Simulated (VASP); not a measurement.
Here is a VASP 6.6.1 calculation.

INCAR

```
PREC = Accurate
ENCUT = 520
EDIFF = 1E-7
ISMEAR = 1
SIGMA = 0.05
LREAL = False
LASPH = True
NELM = 100
ALGO = Fast
ISIF = 2
LWAVE = False
LCHARG = False
GGA = PE
NBANDS = 19
```

KPOINTS

```
regular mesh
0
Gamma
  6 6 6
```

The input POSCAR:

```
HfRu
1.0
    3.2330000000      0.0000000000      0.0000000000
    0.0000000000      3.2330000000      0.0000000000
    0.0000000000      0.0000000000      3.2330000000
Hf Ru
1 1
Direct
    0.0000000000      0.0000000000      0.0000000000
    0.5000000000      0.5000000000      0.5000000000
```

Potentials or basis: VASP PAW PBE potentials, release 64 (Hf_pv, Ru_pv).

Run with:

```console
$ cat potpaw_PBE.64/Hf_pv/POTCAR potpaw_PBE.64/Ru_pv/POTCAR > POTCAR
$ mpirun -np 1 vasp_std > vasp.out
```

(1) What does it give for the pressure?

(2) Predict the band gap on the k mesh.

Answers

(1) 2.0 GPa.

(2) none (metal or under the smearing width).

Cost: the PBE single point behind this (2 atoms in its input) needed 9.3 s of wall time on one MPI rank of Intel Xeon Platinum 8488C (Sapphire Rapids). The host was shared with other jobs, which can slow a run.
